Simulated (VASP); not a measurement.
# Band edges against the vacuum: H-terminated Si(111)

Where do the bulk band edges lie against the vacuum outside H-terminated Si(111)?

Program: VASP 6.6.1. Level of theory: PBE; plane waves and PAW (Si), in the first sound run; inputs show where later runs differ. Results are calculated unless marked as measured.

**Measured values to reproduce.**

For Si, diamond cubic (unstructured n-type silicon wafer, reference for black silicon, 300 K), “Enhanced near-infrared absorber: two-step fabricated structured black silicon and its device application” (2018, pmc:6179974) gives, by absorptance spectroscopy with Tauc analysis: band gap (indirect optical gap from Tauc plot of Kubelka-Munk function) 1.12 eV [Extrapolated Tauc tangent of Kubelka-Munk function at room temperature; phonon-assisted …].

## 1. Set-up

The structure is cubic, space group Fd-3m (No. 227). Conventional cell: a = 5.430 Å, b = 5.430 Å, c = 5.430 Å, α = 90.00°, β = 90.00°, γ = 90.00°. Si has 4 Si at 2.35 Å nearest.

Coordinates:

```xyz
2
Lattice="0.0000 2.7150 2.7150 2.7150 0.0000 2.7150 2.7150 2.7150 0.0000" Properties=species:S:1:pos:R:3 pbc="T T T"
Si    0.0000    0.0000    0.0000
Si    1.3575    1.3575    1.3575
```

## 2. Relaxing the bulk crystal

The later steps need the crystal at this functional's own lattice; a raised cutoff keeps the stress reliable while the cell changes.

File INCAR:

```
SYSTEM = Si
PREC = Accurate
ENCUT = 350
EDIFF = 1E-06
NELM = 120
ISMEAR = 0
SIGMA = 0.03
LREAL = .FALSE.
ALGO = Normal
GGA = PE
NBANDS = 10
LORBIT = 11
LWAVE = .FALSE.
LCHARG = .FALSE.
KPAR = 4
IBRION = 2
NSW = 40
ISIF = 3
EDIFFG = -0.02
POTIM = 0.4
```

File POSCAR:

```
Si
1.0
    0.0000000000      2.7150000000      2.7150000000
    2.7150000000      0.0000000000      2.7150000000
    2.7150000000      2.7150000000      0.0000000000
Si
2
Direct
    0.0000000000      0.0000000000      0.0000000000
    0.2500000000      0.2500000000      0.2500000000
```

File KPOINTS:

```
Automatic mesh
0
Gamma
6 6 6
0 0 0
```

Potentials, in the order of the species: Si (PBE family, release 64).

Launch:

```bash
$ mpirun -np 4 vasp_std
```

Log:

```text
[banner, memory and clock lines left out]
running    4 mpi-ranks, on    1 nodes
 distrk:  each k-point on    1 cores,    4 groups
 distr:  one band on    1 cores,    1 groups

 POSCAR found type information on POSCAR Si
 POSCAR found :  1 types and       2 ions
 LDA part: xc-table for (Slater+PW92), standard interpolation
 POSCAR, INCAR and KPOINTS ok, starting setup
 FFT: planning ... GRIDC
 FFT: planning ... GRID_SOFT
 FFT: planning ... GRID
 WAVECAR not read
 entering main loop
       N       E                     dE             d eps       ncg     rms          rms(c)
DAV:   1     0.281294335346E+01    0.28129E+01   -0.25663E+03   320   0.441E+02
DAV:   2    -0.105494209677E+02   -0.13362E+02   -0.12214E+02   444   0.698E+01
DAV:   3    -0.109990186862E+02   -0.44960E+00   -0.44837E+00   404   0.112E+01
DAV:   4    -0.110029602080E+02   -0.39415E-02   -0.39409E-02   412   0.123E+00
DAV:   5    -0.110029775017E+02   -0.17294E-04   -0.17293E-04   402   0.748E-02    0.492E+00
DAV:   6    -0.108753570669E+02    0.12762E+00   -0.76370E-02   354   0.121E+00    0.301E+00
DAV:   7    -0.108171942994E+02    0.58163E-01   -0.14569E-01   364   0.180E+00    0.188E-01
DAV:   8    -0.108184341657E+02   -0.12399E-02   -0.50163E-03   352   0.415E-01    0.824E-02
DAV:   9    -0.108186445652E+02   -0.21040E-03   -0.20580E-04   408   0.916E-02    0.587E-02
DAV:  10    -0.108186679977E+02   -0.23433E-04   -0.20581E-05   366   0.277E-02    0.464E-03
DAV:  11    -0.108186688096E+02   -0.81185E-06   -0.19429E-06   380   0.778E-03
   1 F= -.10818669E+02 E0= -.10818669E+02  d E =-.108187E+02
 curvature:   0.00 expect dE= 0.000E+00 dE for cont linesearch  0.000E+00
 trial: gam= 0.00000 g(F)=  0.372E-46 g(S)=  0.146E-01 ort = 0.000E+00 (trialstep = 0.100E+01)
 search vector abs. value=  0.146E-01
 bond charge predicted
       N       E                     dE             d eps       ncg     rms          rms(c)
DAV:   1    -0.108278676103E+02   -0.91996E-02   -0.17069E-01   338   0.190E+00    0.387E-01
DAV:   2    -0.108249025550E+02    0.29651E-02   -0.29463E-03   340   0.301E-01    0.243E-01
DAV:   3    -0.108233070419E+02    0.15955E-02   -0.30208E-03   340   0.233E-01    0.768E-02
DAV:   4    -0.108233086139E+02   -0.15719E-05   -0.50335E-05   362   0.485E-02    0.668E-02
DAV:   5    -0.108233009311E+02    0.76828E-05   -0.92248E-06   346   0.176E-02    0.158E-02
DAV:   6    -0.108233011078E+02   -0.17676E-06   -0.13458E-07   188   0.268E-03
   2 F= -.10823301E+02 E0= -.10823301E+02  d E =-.463230E-02
 trial-energy change:   -0.004632  1 .order   -0.004820   -0.014626    0.004986
 step:   0.7346(harm=  0.7458)  dis= 0.00000  next Energy=   -10.823966 (dE=-0.530E-02)
 bond charge predicted
       N       E                     dE             d eps       ncg     rms          rms(c)
DAV:   1    -0.108242744299E+02   -0.97350E-03   -0.12195E-02   336   0.511E-01    0.104E-01
DAV:   2    -0.108240678051E+02    0.20662E-03   -0.21042E-04   340   0.802E-02    0.647E-02
DAV:   3    -0.108239607834E+02    0.10702E-03   -0.21395E-04   334   0.621E-02    0.211E-02
DAV:   4    -0.108239614904E+02   -0.70707E-06   -0.35575E-06   338   0.130E-02
   3 F= -.10823961E+02 E0= -.10823961E+02  d E =-.529268E-02
 curvature:  -0.37 expect dE=-0.569E-07 dE for cont linesearch -0.569E-07
 trial: gam=-0.00322 g(F)=  0.753E-46 g(S)=  0.153E-06 ort = 0.473E-04 (trialstep = 0.947E+00)
 search vector abs. value=  0.102E-09
 reached required accuracy - stopping structural energy minimisation
```

Run time: 2.4 s. Hardware: 4 MPI ranks of Intel Xeon 6975P-C (Granite Rapids), shared host; peak memory 0.45 GiB.

Lines that name or quote the potential files are left out of all logs, and their timing lines are given in words.

Parts of OUTCAR (step 2):

```text
ion  position               nearest neighbor table
   1  0.000  0.000  0.000-   2 2.35   2 2.35   2 2.35   2 2.35
   2  0.250  0.250  0.250-   1 2.35   1 2.35   1 2.35   1 2.35

  LATTYP: Found a face centered cubic cell.
 ALAT       =     5.4300000000

 Subroutine GETGRP returns: Found 48 space group operations
 (whereof 24 operations were pure point group operations)

The static configuration has the point symmetry T_d .
 The point group associated with its full space group is O_h .

 Found     16 irreducible k-points:

   k-points           NKPTS =     16   k-points in BZ     NKDIM =     16   number of bands    NBANDS=     10

   dimension x,y,z NGX =    24 NGY =   24 NGZ =   24
   dimension x,y,z NGXF=    48 NGYF=   48 NGZF=   48

   ENCUT  =  350.0 eV  25.72 Ry    5.07 a.u.   5.86  5.86  5.86*2*pi/ulx,y,z

   NELECT =       8.0000    total number of electrons

 k-points in reciprocal lattice and weights: Automatic mesh
   0.00000000  0.00000000  0.00000000       0.005
   0.16666667  0.00000000  0.00000000       0.037
   0.33333333  0.00000000  0.00000000       0.037
   0.50000000  0.00000000  0.00000000       0.019
   0.16666667  0.16666667  0.00000000       0.028
   0.33333333  0.16666667  0.00000000       0.111
   0.50000000  0.16666667  0.00000000       0.111
  -0.33333333  0.16666667  0.00000000       0.111
  -0.16666667  0.16666667  0.00000000       0.056
[...]
-0.33333333  0.33333333  0.16666667       0.111
  -0.33333333  0.50000000  0.16666667       0.056

 average (electrostatic) potential at core
       1 -83.4692       2 -83.4692

 E-fermi :   5.8092

 k-point     1 :       0.0000    0.0000    0.0000
  band No.  band energies     occupation
      1      -6.1921      2.00000
      2       5.6251      2.00000
      3       5.6251      2.00000
      4       5.6251      2.00000
      5       8.1791      0.00000
      6       8.1791      0.00000
      7       8.1791      0.00000
      8       8.7589      0.00000
      9      13.3339      0.00000
    ...

 k-point     2 :       0.1667    0.0000    0.0000
  band No.  band energies     occupation
      1      -5.8374      2.00000
      2       3.2608      2.00000
      3       5.1838      2.00000
      4       5.1838      2.00000
      5       7.9099      0.00000
      6       8.8159      0.00000
      7       8.8159      0.00000
      8      10.9040      0.00000
      9      12.7126      0.00000
    ...

 k-point     3 :       0.3333    0.0000    0.0000
  band No.  band energies     occupation
      1      -4.8418      2.00000
      2       0.3535      2.00000
      3       4.6414      2.00000
      4       4.6414      2.00000
      5       7.3169      0.00000
      6       9.1270      0.00000
      7       9.1270      0.00000
      8      13.4083      0.00000
      9      13.5812      0.00000
    ...

  Total        0.0016253      0.0016253      0.0016253      0.0000000      0.0000000     -0.0000000
  in kB        0.0636894      0.0636894      0.0636894      0.0000000      0.0000000     -0.0000000
  external PRESSURE =       0.0636894 kB  Pullay stress =       0.0000000 kB

  energy-cutoff  :      350.00
  volume of cell :       40.89
      direct lattice vectors                 reciprocal lattice vectors
    -0.000000000  2.734344326  2.734344326    -0.182859194  0.182859194  0.182859194
     2.734344326 -0.000000000  2.734344326     0.182859194 -0.182859194  0.182859194
     2.734344326  2.734344326  0.000000000     0.182859194  0.182859194 -0.182859194

 POSITION                                       TOTAL-FORCE (eV/Angst)
 -----------------------------------------------------------------------------------
      0.00000      0.00000      0.00000         0.000000      0.000000      0.000000
      1.36717      1.36717      1.36717        -0.000000     -0.000000     -0.000000
 -----------------------------------------------------------------------------------
    total drift:                               -0.000000     -0.000000      0.000000

  FREE ENERGIE OF THE ION-ELECTRON SYSTEM (eV)
  ---------------------------------------------------
  free  energy   TOTEN  =       -10.8239614904 eV

  energy  without entropy=      -10.8239614904  energy(sigma->0) =      -10.82396149

 reached required accuracy - stopping structural energy minimisation

 total charge
# of ion       s       p       d       tot
------------------------------------------
    1        0.748   0.933   0.000   1.681
    2        0.748   0.933   0.000   1.681
--------------------------------------------------
tot          1.497   1.865   0.000   3.362

[... 3 further parts left out ...]
```

CONTCAR:

```
Si
   1.00000000000000
    -0.0000000000000000    2.7343443264274088    2.7343443264274088
     2.7343443264274088   -0.0000000000000000    2.7343443264274088
     2.7343443264274088    2.7343443264274088    0.0000000000000000
  Si
     2
Direct
     0.0000000000000000    0.0000000000000000    0.0000000000000000
     0.2500000000000000    0.2500000000000000    0.2500000000000000
```

The run keeps the 48 symmetry operations of its start, so it cannot find a distortion of lower symmetry.

Step by step:

```csv
step,energy less that of the first step (eV),largest force (eV/Å),pressure (GPa),volume (Å³)
1,0.0000,0.0000,2.01,40.03
2,-0.0046,0.0000,-0.67,41.20
3,-0.0053,0.0000,0.01,40.89
```

```csv
"conventional cell, symmetrised",before,after,change
a (Å),5.430,5.469,+0.7 %
b (Å),5.430,5.469,+0.7 %
c (Å),5.430,5.469,+0.7 %
volume (Å³/atom),20.01,20.44,+2.2 %
```

The relaxed structure:

```xyz
2
Lattice="0.0000 2.7343 2.7343 2.7343 0.0000 2.7343 2.7343 2.7343 0.0000" Properties=species:S:1:pos:R:3 pbc="T T T"
Si    0.0000    0.0000    0.0000
Si    1.3672    1.3672    1.3672
```

This step gave:

* electronic cycles: 21
* electrons: 8
* free energy (TOTEN): -10.82 eV
* Fermi energy: 5.809 eV

The run ended after 3 ionic steps, 0.005 eV below its first step, once forces and stress met EDIFFG = -0.02.

## 3. Band edges of the bulk

A static bulk run at the slab's cutoff gives the band edges and the core potentials that tie them to the slab.

File INCAR:

```
SYSTEM = Si
PREC = Normal
ENCUT = 320
EDIFF = 1E-06
NELM = 120
ISMEAR = 0
SIGMA = 0.03
LREAL = .FALSE.
ALGO = Normal
GGA = PE
NBANDS = 10
LORBIT = 11
LWAVE = .FALSE.
LCHARG = .FALSE.
KPAR = 4
```

File POSCAR:

```
Si
1.0
    0.0000000000      2.7343443264      2.7343443264
    2.7343443264      0.0000000000      2.7343443264
    2.7343443264      2.7343443264      0.0000000000
Si
2
Direct
    0.0000000000      0.0000000000      0.0000000000
    0.2500000000      0.2500000000      0.2500000000
```

File KPOINTS:

```
Automatic mesh
0
Gamma
14 14 14
0 0 0
```

Launch:

```bash
$ mpirun -np 4 vasp_std
```

Log:

```text
[... set-up lines as in an earlier step ...]
 entering main loop
       N       E                     dE             d eps       ncg     rms          rms(c)
DAV:   1     0.204082740280E+01    0.20408E+01   -0.24607E+03  2088   0.419E+02
DAV:   2    -0.106834070922E+02   -0.12724E+02   -0.12328E+02  2944   0.687E+01
DAV:   3    -0.110114748162E+02   -0.32807E+00   -0.32755E+00  2566   0.100E+01
DAV:   4    -0.110137772865E+02   -0.23025E-02   -0.23023E-02  2606   0.108E+00
DAV:   5    -0.110137959581E+02   -0.18672E-04   -0.18671E-04  2598   0.817E-02    0.482E+00
DAV:   6    -0.108980870170E+02    0.11571E+00   -0.68568E-02  2314   0.114E+00    0.294E+00
DAV:   7    -0.108445061982E+02    0.53581E-01   -0.13287E-01  2368   0.171E+00    0.171E-01
DAV:   8    -0.108456865830E+02   -0.11804E-02   -0.48134E-03  2318   0.402E-01    0.798E-02
DAV:   9    -0.108458899261E+02   -0.20334E-03   -0.19814E-04  2656   0.889E-02    0.566E-02
DAV:  10    -0.108459132954E+02   -0.23369E-04   -0.21545E-05  2374   0.281E-02    0.490E-03
DAV:  11    -0.108459139173E+02   -0.62193E-06   -0.15919E-06  2580   0.710E-03
   1 F= -.10845914E+02 E0= -.10845914E+02  d E =-.965927E-13
```

The job ended after 2.2 s (4 MPI ranks; peak memory 0.47 GiB).

Parts of OUTCAR (step 3):

```text
  LATTYP: Found a face centered cubic cell.
 ALAT       =     5.4686886528

 Found    104 irreducible k-points:

   k-points           NKPTS =    104   k-points in BZ     NKDIM =    104   number of bands    NBANDS=     10

   dimension x,y,z NGX =    18 NGY =   18 NGZ =   18
   dimension x,y,z NGXF=    36 NGYF=   36 NGZF=   36

   ENCUT  =  320.0 eV  23.52 Ry    4.85 a.u.   5.64  5.64  5.64*2*pi/ulx,y,z

   NELECT =       8.0000    total number of electrons

 E-fermi :   5.7481

 k-point     1 :       0.0000    0.0000    0.0000
  band No.  band energies     occupation
      1      -6.1990      2.00000
      2       5.6171      2.00000
      3       5.6171      2.00000
      4       5.6171      2.00000
      5       8.1761      0.00000
      6       8.1761      0.00000
      7       8.1761      0.00000
      8       8.7497      0.00000
      9      13.3425      0.00000
    ...

 k-point     2 :       0.0714    0.0000    0.0000
  band No.  band energies     occupation
      1      -6.1333      2.00000
      2       4.9510      2.00000
      3       5.5113      2.00000
      4       5.5113      2.00000
      5       8.2048      0.00000
      6       8.3318      0.00000
      7       8.3319      0.00000
      8       9.2769      0.00000
      9      13.1370      0.00000
    ...

  Total       -0.0203462     -0.0203462     -0.0203462      0.0000000      0.0000000     -0.0000000
  in kB       -0.7972663     -0.7972663     -0.7972663      0.0000000      0.0000000     -0.0000000
  external PRESSURE =      -0.7972663 kB  Pullay stress =       0.0000000 kB

  energy-cutoff  :      320.00
  volume of cell :       40.89
      direct lattice vectors                 reciprocal lattice vectors
     0.000000000  2.734344326  2.734344326    -0.182859194  0.182859194  0.182859194
     2.734344326  0.000000000  2.734344326     0.182859194 -0.182859194  0.182859194
     2.734344326  2.734344326  0.000000000     0.182859194  0.182859194 -0.182859194

 POSITION                                       TOTAL-FORCE (eV/Angst)
 -----------------------------------------------------------------------------------
      0.00000      0.00000      0.00000        -0.000000      0.000000      0.000000
      1.36717      1.36717      1.36717         0.000000     -0.000000     -0.000000
 -----------------------------------------------------------------------------------
    total drift:                               -0.000000     -0.000000     -0.000000

  FREE ENERGIE OF THE ION-ELECTRON SYSTEM (eV)
  ---------------------------------------------------
  free  energy   TOTEN  =       -10.8459139173 eV

  energy  without entropy=      -10.8459139173  energy(sigma->0) =      -10.84591392

 total charge
# of ion       s       p       d       tot
------------------------------------------
    1        0.751   0.930   0.000   1.682
    2        0.751   0.930   0.000   1.682
--------------------------------------------------
tot          1.503   1.861   0.000   3.364

[... 2 parts as in an earlier step ...]

[... 7 further parts left out ...]
```

The gap is read on the k-mesh alone, so it is an upper bound where the band edges lie off the mesh.

This step gave:

```yaml
electronic_cycles: 11
free_energy_toten: -10.85 eV
fermi_energy: 5.748 eV
metallic: no
gap_on_the_k_mesh: 0.6138 eV
least_direct_gap_on_the_k_mesh: 2.559 eV
```

(Continued in part 2 of 3.)

[Lines on the potential files, build, host, timing and source positions are cut from VASP's logs without a mark.]

[Logs are printed without paths, hosts, clocks, repeated set-up lines and the standing remarks that a program may print on its own settings, such as how far it seeks lower states.]

[Hosts, paths, dates, database ids (printed as entryN), source tags and the programs' standing remarks are cut or masked in the printed files.]

[Runs that stopped without an error message from VASP are left out.]

[In band tables of VASP the shares of atoms and orbitals are scaled to a sum of 1 inside the atoms' spheres.]
